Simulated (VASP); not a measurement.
# AlRu5: accuracy against cost in the plane-wave cutoff and number of MPI ranks, part 3 of 4

How sensitive are energy, pressure and forces of AlRu5 to the plane-wave cutoff and number of MPI ranks? The atoms are off their equilibrium sites, so that forces can be compared too. The series runs use PBE, on a cell relaxed with PBE. The cell is invented: it takes the structure of COD entry 1523670, GdRh5 (space group 191 there), with all of its atoms replaced by other elements, volume scaled by an estimate. It may not be a known or stable phase.

VASP 6.6.1; PBE; plane waves and PAW (Ru_pv, Al); invented cell.

Still holding for the runs below: This run has no spin polarisation. Its electron count is odd, so without a moment it is a metal by construction. The k-mesh is coarse for a metal.

So far. Step 4 (Plane-wave cutoff: ENCUT = 140): The series starts at -1.6469 eV an atom and -711.01 GPa, after 17 cycles in 7.8 s. Step 5 (Plane-wave cutoff: ENCUT = 180): Against the run before the energy moves by -5461.35 meV an atom and the pressure by +554.01 GPa, after 16 cycles in 10 s.

**6. Plane-wave cutoff: ENCUT = 220**

INCAR

```
SYSTEM = AlRu5
PREC = Accurate
ENCUT = 220
EDIFF = 1E-06
NELM = 100
ISMEAR = -1
SIGMA = 0.05
LREAL = .FALSE.
ALGO = Normal
GGA = PE
NBANDS = 45
LORBIT = 11
LWAVE = .FALSE.
LCHARG = .FALSE.
KPAR = 8
ISIF = 2
```

POSCAR

```
AlRu5
1.0
    4.8613576920      0.0000000000      0.0000000000
   -2.4306788460      4.2100593361      0.0000000000
    0.0000000000      0.0000000000      4.6201544114
Ru Al
5 1
Direct
    0.5107000000      0.0094370000      0.5007040000
    0.4937140000      0.4943010000      0.5033640000
    0.0068040000      0.4892570000      0.5023680000
    0.3230630000      0.6648340000     -0.0032180000
    0.6726080000      0.3288610000      0.0059230000
    0.0059290000      0.0018750000     -0.0023650000
```

KPOINTS

```
Automatic mesh
0
Gamma
5 5 5
0 0 0
```

PAW data sets: Ru_pv and Al (PBE family, release 64).

Command:

```bash
> mpirun -np 8 vasp_std
```

The log of the run:

```text
[... set-up lines as in an earlier step ...]
 entering main loop
       N       E                     dE             d eps       ncg     rms          rms(c)
DAV:   1     0.483540915850E+03    0.48354E+03   -0.28950E+04  7070   0.914E+02
DAV:   2    -0.273869072385E+02   -0.51093E+03   -0.49010E+03  6239   0.355E+02
DAV:   3    -0.484684411899E+02   -0.21082E+02   -0.20185E+02  6838   0.648E+01
DAV:   4    -0.489498191319E+02   -0.48138E+00   -0.47853E+00  6480   0.778E+00
[...]
DAV:  14    -0.462099914653E+02    0.78320E-04   -0.47127E-04  6415   0.175E-01    0.358E-02
DAV:  15    -0.462099944858E+02   -0.30205E-05   -0.24402E-05  6352   0.371E-02    0.798E-03
DAV:  16    -0.462099935074E+02    0.97836E-06   -0.99240E-07  3243   0.615E-03
   1 F= -.46209994E+02 E0= -.46170972E+02  d E =-.780424E-01
```

Wall time 12 s (8 MPI ranks of AMD EPYC 7R43, shared host); peak memory 1.2 GiB; 93 s of CPU time.

OUTCAR, selected parts (step 6):

```text
  Total      -13.8437460    -13.9587467    -16.6248991      0.4172566     -0.0021422      0.0506763
  in kB     -234.5643040   -236.5128414   -281.6873326      7.0698716     -0.0362972      0.8586446
  external PRESSURE =    -250.9214927 kB  Pullay stress =       0.0000000 kB

 POSITION                                       TOTAL-FORCE (eV/Angst)
 -----------------------------------------------------------------------------------
      2.45976      0.03973      2.31333        -0.014952     -0.540874      0.040478
      1.19863      2.08104      2.32562         0.091973      0.058565     -0.026642
     -1.15615      2.05980      2.32102        -0.114396     -0.016137     -0.046459
     -0.04547      2.79899      4.60529         0.314177      0.296487      0.310997
      2.47043      1.38452      0.02737        -0.169265      0.314174     -0.250189
      0.02427      0.00789      4.60923        -0.107537     -0.112216     -0.028185
 -----------------------------------------------------------------------------------
    total drift:                               -0.000163      0.000157     -0.002184

  FREE ENERGIE OF THE ION-ELECTRON SYSTEM (eV)
  ---------------------------------------------------
  free  energy   TOTEN  =       -46.2099935074 eV

  energy  without entropy=      -46.1319511390  energy(sigma->0) =      -46.17097232

[... 1 part as in an earlier step ...]

[... 2 further parts left out ...]
[key lines of the parts left out:]
E-fermi :  10.0869
```

Against the run before the energy moves by -586.88 meV an atom and the pressure by +131.91 GPa, after 16 cycles in 12 s.

**7. Plane-wave cutoff: ENCUT = 240**

INCAR, as its differences from that of step 6:

```diff
@@ -2,3 +2,3 @@
 PREC = Accurate
-ENCUT = 220
+ENCUT = 240
 EDIFF = 1E-06
```

POSCAR is that of step 6.

KPOINTS is that of step 6.

Command:

```bash
> mpirun -np 8 vasp_std
```

The log of the run:

```text
[... set-up lines as in an earlier step ...]
 entering main loop
       N       E                     dE             d eps       ncg     rms          rms(c)
DAV:   1     0.527757112967E+03    0.52776E+03   -0.30078E+04  6926   0.974E+02
DAV:   2    -0.256655320338E+02   -0.55342E+03   -0.53187E+03  6178   0.375E+02
DAV:   3    -0.486997546613E+02   -0.23034E+02   -0.22061E+02  7019   0.699E+01
DAV:   4    -0.492282211613E+02   -0.52847E+00   -0.52514E+00  6449   0.828E+00
[...]
DAV:  14    -0.466650886614E+02    0.74241E-04   -0.43466E-04  6419   0.172E-01    0.365E-02
DAV:  15    -0.466650906476E+02   -0.19863E-05   -0.24700E-05  6446   0.374E-02    0.801E-03
DAV:  16    -0.466650897609E+02    0.88671E-06   -0.10759E-06  3245   0.674E-03
   1 F= -.46665090E+02 E0= -.46626116E+02  d E =-.779472E-01
```

Run time: 16 s. Hardware: 8 MPI ranks; peak memory 1.4 GiB; 2 min of CPU time.

Parts of OUTCAR (step 7):

```text
  Total       -3.1326836     -3.2261262     -5.5233981      0.4248706     -0.0012577      0.0466450
  in kB      -53.0792566    -54.6625196    -93.5868104      7.1988809     -0.0213105      0.7903391
  external PRESSURE =     -67.1095289 kB  Pullay stress =       0.0000000 kB

 POSITION                                       TOTAL-FORCE (eV/Angst)
 -----------------------------------------------------------------------------------
      2.45976      0.03973      2.31333        -0.016729     -0.554131      0.041683
      1.19863      2.08104      2.32562         0.098587      0.061566     -0.029242
     -1.15615      2.05980      2.32102        -0.123111     -0.011787     -0.048771
     -0.04547      2.79899      4.60529         0.321726      0.301607      0.324691
      2.47043      1.38452      0.02737        -0.173947      0.316916     -0.261698
      0.02427      0.00789      4.60923        -0.106526     -0.114171     -0.026663
 -----------------------------------------------------------------------------------
    total drift:                               -0.000076     -0.000140     -0.002072

  FREE ENERGIE OF THE ION-ELECTRON SYSTEM (eV)
  ---------------------------------------------------
  free  energy   TOTEN  =       -46.6650897609 eV

  energy  without entropy=      -46.5871425966  energy(sigma->0) =      -46.62611618

[... 1 part as in an earlier step ...]

[... 2 further parts left out ...]
[key lines of the parts left out:]
E-fermi :  10.1060
```

Against the run before the energy moves by -75.86 meV an atom and the pressure by +18.38 GPa, after 16 cycles in 16 s.

**8. Plane-wave cutoff: ENCUT = 280**

INCAR, as its differences from that of step 7:

```diff
@@ -2,3 +2,3 @@
 PREC = Accurate
-ENCUT = 240
+ENCUT = 280
 EDIFF = 1E-06
```

POSCAR is that of step 7.

KPOINTS is that of step 7.

Command:

```bash
> mpirun -np 8 vasp_std
```

The log of the run:

```text
[... set-up lines as in an earlier step ...]
 entering main loop
       N       E                     dE             d eps       ncg     rms          rms(c)
DAV:   1     0.595954858569E+03    0.59595E+03   -0.32273E+04  6750   0.108E+03
DAV:   2    -0.226037224093E+02   -0.61856E+03   -0.59612E+03  6095   0.405E+02
DAV:   3    -0.486730856438E+02   -0.26069E+02   -0.24859E+02  7002   0.766E+01
DAV:   4    -0.493248995053E+02   -0.65181E+00   -0.64497E+00  6510   0.948E+00
[...]
DAV:  14    -0.468175848701E+02    0.75022E-04   -0.43108E-04  6372   0.174E-01    0.375E-02
DAV:  15    -0.468175865626E+02   -0.16925E-05   -0.26589E-05  6425   0.389E-02    0.875E-03
DAV:  16    -0.468175857678E+02    0.79482E-06   -0.13869E-06  3295   0.813E-03
   1 F= -.46817586E+02 E0= -.46778655E+02  d E =-.778613E-01
```

The job ended after 18 s (8 MPI ranks; peak memory 1.5 GiB; 2.4 min of CPU time).

From OUTCAR (step 8):

```text
  Total        1.6864293      1.6016236     -0.5372855      0.4216159     -0.0016725      0.0460753
  in kB       28.5743555     27.1374333     -9.1036054      7.1437334     -0.0283376      0.7806863
  external PRESSURE =      15.5360611 kB  Pullay stress =       0.0000000 kB

 POSITION                                       TOTAL-FORCE (eV/Angst)
 -----------------------------------------------------------------------------------
      2.45976      0.03973      2.31333        -0.017084     -0.555926      0.042067
      1.19863      2.08104      2.32562         0.099424      0.061891     -0.029322
     -1.15615      2.05980      2.32102        -0.124514     -0.010530     -0.049055
     -0.04547      2.79899      4.60529         0.321062      0.301905      0.324948
      2.47043      1.38452      0.02737        -0.173000      0.316545     -0.262162
      0.02427      0.00789      4.60923        -0.105889     -0.113885     -0.026476
 -----------------------------------------------------------------------------------
    total drift:                               -0.000076     -0.000222     -0.001873

  FREE ENERGIE OF THE ION-ELECTRON SYSTEM (eV)
  ---------------------------------------------------
  free  energy   TOTEN  =       -46.8175857678 eV

  energy  without entropy=      -46.7397244249  energy(sigma->0) =      -46.77865510

[... 1 part as in an earlier step ...]

[... 2 further parts left out ...]
[key lines of the parts left out:]
E-fermi :  10.1132
```

Against the run before the energy moves by -25.42 meV an atom and the pressure by +8.26 GPa, after 16 cycles in 18 s.

**9. Plane-wave cutoff: ENCUT = 310**

INCAR, as its differences from that of step 8:

```diff
@@ -2,3 +2,3 @@
 PREC = Accurate
-ENCUT = 280
+ENCUT = 310
 EDIFF = 1E-06
```

POSCAR is that of step 8.

KPOINTS is that of step 8.

Command:

```bash
> mpirun -np 8 vasp_std
```

The log of the run:

```text
[... set-up lines as in an earlier step ...]
 entering main loop
       N       E                     dE             d eps       ncg     rms          rms(c)
DAV:   1     0.635972244568E+03    0.63597E+03   -0.33726E+04  6622   0.116E+03
DAV:   2    -0.217168360323E+02   -0.65769E+03   -0.63481E+03  6166   0.421E+02
DAV:   3    -0.486900402247E+02   -0.26973E+02   -0.25712E+02  7008   0.798E+01
DAV:   4    -0.493340929556E+02   -0.64405E+00   -0.63865E+00  6515   0.986E+00
[...]
DAV:  14    -0.468069664164E+02    0.75238E-04   -0.43650E-04  6354   0.176E-01    0.376E-02
DAV:  15    -0.468069685070E+02   -0.20906E-05   -0.27730E-05  6434   0.401E-02    0.893E-03
DAV:  16    -0.468069677501E+02    0.75689E-06   -0.14833E-06  3339   0.851E-03
   1 F= -.46806968E+02 E0= -.46768030E+02  d E =-.778753E-01
```

Wall time 19 s (8 MPI ranks); peak memory 1.6 GiB.

OUTCAR, selected parts (step 9):

```text
  Total        1.4002983      1.3176760     -0.7878056      0.4223905     -0.0017905      0.0456610
  in kB       23.7262372     22.3263090    -13.3483437      7.1568592     -0.0303382      0.7736663
  external PRESSURE =      10.9014008 kB  Pullay stress =       0.0000000 kB

 POSITION                                       TOTAL-FORCE (eV/Angst)
 -----------------------------------------------------------------------------------
      2.45976      0.03973      2.31333        -0.016541     -0.552241      0.041801
      1.19863      2.08104      2.32562         0.097283      0.061170     -0.029241
     -1.15615      2.05980      2.32102        -0.122432     -0.011852     -0.048894
     -0.04547      2.79899      4.60529         0.319519      0.301128      0.323791
      2.47043      1.38452      0.02737        -0.172361      0.315907     -0.261347
      0.02427      0.00789      4.60923        -0.105468     -0.114113     -0.026110
 -----------------------------------------------------------------------------------
    total drift:                               -0.000067     -0.000235     -0.001872

  FREE ENERGIE OF THE ION-ELECTRON SYSTEM (eV)
  ---------------------------------------------------
  free  energy   TOTEN  =       -46.8069677501 eV

  energy  without entropy=      -46.7290924655  energy(sigma->0) =      -46.76803011

[... 1 part as in an earlier step ...]

[... 2 further parts left out ...]
[key lines of the parts left out:]
E-fermi :  10.1100
```

Against the run before the energy moves by +1.77 meV an atom and the pressure by -0.46 GPa, after 16 cycles in 19 s.

**10. Plane-wave cutoff: ENCUT = 380**

INCAR, as its differences from that of step 9:

```diff
@@ -2,3 +2,3 @@
 PREC = Accurate
-ENCUT = 310
+ENCUT = 380
 EDIFF = 1E-06
```

POSCAR is that of step 9.

KPOINTS is that of step 9.

Command:

```bash
> mpirun -np 8 vasp_std
```

The log of the run:

```text
[... set-up lines as in an earlier step ...]
 entering main loop
       N       E                     dE             d eps       ncg     rms          rms(c)
DAV:   1     0.728152236369E+03    0.72815E+03   -0.37091E+04  6230   0.134E+03
DAV:   2    -0.194419343248E+02   -0.74759E+03   -0.72472E+03  6006   0.462E+02
DAV:   3    -0.486180789686E+02   -0.29176E+02   -0.27806E+02  7014   0.864E+01
DAV:   4    -0.493323387606E+02   -0.71426E+00   -0.70898E+00  6507   0.110E+01
[...]
DAV:  14    -0.467743539563E+02    0.72340E-04   -0.42979E-04  6370   0.177E-01    0.381E-02
DAV:  15    -0.467743558393E+02   -0.18830E-05   -0.29019E-05  6427   0.419E-02    0.917E-03
DAV:  16    -0.467743550708E+02    0.76845E-06   -0.16255E-06  3342   0.902E-03
   1 F= -.46774355E+02 E0= -.46735396E+02  d E =-.779172E-01
```

Run time: 26 s. Hardware: 8 MPI ranks; peak memory 1.9 GiB.

OUTCAR, selected parts (step 10):

```text
  Total        1.2553983      1.1748078     -0.8907129      0.4252979     -0.0017919      0.0453503
  in kB       21.2710951     19.9055935    -15.0919745      7.2061214     -0.0303606      0.7684019
  external PRESSURE =       8.6949047 kB  Pullay stress =       0.0000000 kB

 POSITION                                       TOTAL-FORCE (eV/Angst)
 -----------------------------------------------------------------------------------
      2.45976      0.03973      2.31333        -0.014934     -0.544270      0.041670
      1.19863      2.08104      2.32562         0.090650      0.057831     -0.029690
     -1.15615      2.05980      2.32102        -0.117412     -0.018496     -0.048685
     -0.04547      2.79899      4.60529         0.321745      0.300946      0.325187
      2.47043      1.38452      0.02737        -0.175392      0.316674     -0.261811
      0.02427      0.00789      4.60923        -0.104657     -0.112684     -0.026672
 -----------------------------------------------------------------------------------
    total drift:                                0.000052     -0.000761     -0.000920

  FREE ENERGIE OF THE ION-ELECTRON SYSTEM (eV)
  ---------------------------------------------------
  free  energy   TOTEN  =       -46.7743550708 eV

  energy  without entropy=      -46.6964378457  energy(sigma->0) =      -46.73539646

[... 1 part as in an earlier step ...]

[... 2 further parts left out ...]
[key lines of the parts left out:]
E-fermi :  10.1036
```

Against the run before the energy moves by +5.44 meV an atom and the pressure by -0.22 GPa, after 16 cycles in 26 s.

**11. Plane-wave cutoff: ENCUT = 480**

INCAR, as its differences from that of step 10:

```diff
@@ -2,3 +2,3 @@
 PREC = Accurate
-ENCUT = 380
+ENCUT = 480
 EDIFF = 1E-06
```

POSCAR is that of step 10.

KPOINTS is that of step 10.

Command:

```bash
> mpirun -np 8 vasp_std
```

The log of the run:

```text
[... set-up lines as in an earlier step ...]
 entering main loop
       N       E                     dE             d eps       ncg     rms          rms(c)
DAV:   1     0.832693345513E+03    0.83269E+03   -0.41537E+04  5998   0.159E+03
DAV:   2    -0.183196505857E+02   -0.85101E+03   -0.82750E+03  5990   0.510E+02
DAV:   3    -0.486455639246E+02   -0.30326E+02   -0.28917E+02  6830   0.943E+01
DAV:   4    -0.493476067416E+02   -0.70204E+00   -0.69538E+00  6535   0.119E+01
[...]
DAV:  14    -0.467838414299E+02    0.74334E-04   -0.44345E-04  6458   0.181E-01    0.381E-02
DAV:  15    -0.467838431464E+02   -0.17166E-05   -0.29657E-05  6440   0.432E-02    0.914E-03
DAV:  16    -0.467838424732E+02    0.67322E-06   -0.16941E-06  3387   0.947E-03
   1 F= -.46783842E+02 E0= -.46744878E+02  d E =-.779284E-01
```

Elapsed: 42 s, on 8 MPI ranks; peak memory 2.4 GiB.

OUTCAR, selected parts (step 11):

```text
  Total        1.8342700      1.7548466     -0.2931240      0.4281510     -0.0018148      0.0451951
  in kB       31.0793240     29.7335976     -4.9666053      7.2544625     -0.0307500      0.7657730
  external PRESSURE =      18.6154388 kB  Pullay stress =       0.0000000 kB

 POSITION                                       TOTAL-FORCE (eV/Angst)
 -----------------------------------------------------------------------------------
      2.45976      0.03973      2.31333        -0.014887     -0.544178      0.041749
      1.19863      2.08104      2.32562         0.090564      0.057879     -0.029508
     -1.15615      2.05980      2.32102        -0.117565     -0.018870     -0.048639
     -0.04547      2.79899      4.60529         0.322263      0.301394      0.325212
      2.47043      1.38452      0.02737        -0.175567      0.316594     -0.262021
      0.02427      0.00789      4.60923        -0.104808     -0.112819     -0.026792
 -----------------------------------------------------------------------------------
    total drift:                                0.000194     -0.000543     -0.000224

  FREE ENERGIE OF THE ION-ELECTRON SYSTEM (eV)
  ---------------------------------------------------
  free  energy   TOTEN  =       -46.7838424732 eV

  energy  without entropy=      -46.7059141039  energy(sigma->0) =      -46.74487829

[... 1 part as in an earlier step ...]

[... 2 further parts left out ...]
[key lines of the parts left out:]
E-fermi :  10.1020
```

Against the run before the energy moves by -1.58 meV an atom and the pressure by +0.99 GPa, after 16 cycles in 42 s.

**12. The plane-wave cutoff series as a table**

This step: convergence of PBE results with the cutoff; plane waves and PAW; invented cell (VASP 6.6.1).

Derived from the runs above.

Differences are taken from the run with ENCUT = 480. Results of the series, by row:

| setting | status | energy less the reference (meV/atom) | pressure (GPa) | largest force difference (meV/Å) | SCF cycles | wall time (s) |
| --- | --- | --- | --- | --- | --- | --- |
| ENCUT = 140 | converged | 6144 | -711 | 703.1 | 17 | 7.8 |
| ENCUT = 180 | converged | 682.5 | -157 | 113.8 | 16 | 10.4 |
| ENCUT = 220 | converged | 95.65 | -25.09 | 14.21 | 16 | 12.4 |
| ENCUT = 240 | converged | 19.79 | -6.711 | 9.953 | 16 | 15.6 |
| ENCUT = 280 | converged | -5.629 | 1.554 | 11.75 | 16 | 18.4 |
| ENCUT = 310 | converged | -3.859 | 1.09 | 8.063 | 16 | 18.8 |
| ENCUT = 380 | converged | 1.58 | 0.8695 | 0.518 | 16 | 26 |
| ENCUT = 480 | converged | 0 | 1.862 | 0 | 16 | 42 |

(Part 3 of 4 ends here.)

[Lines on the potential files, build, host, timing and source positions are cut from VASP's logs without a mark.]

[Logs are printed without paths, hosts, clocks, repeated set-up lines and the standing remarks that a program may print on its own settings, such as how far it seeks lower states.]

[Hosts, paths, dates, database ids (printed as entryN), source tags and the programs' standing remarks are cut or masked in the printed files.]

[A measured line is paired with the nearest computed mode of its activity, which favours agreement.]

[In band tables of VASP the shares of atoms and orbitals are scaled to a sum of 1 inside the atoms' spheres.]
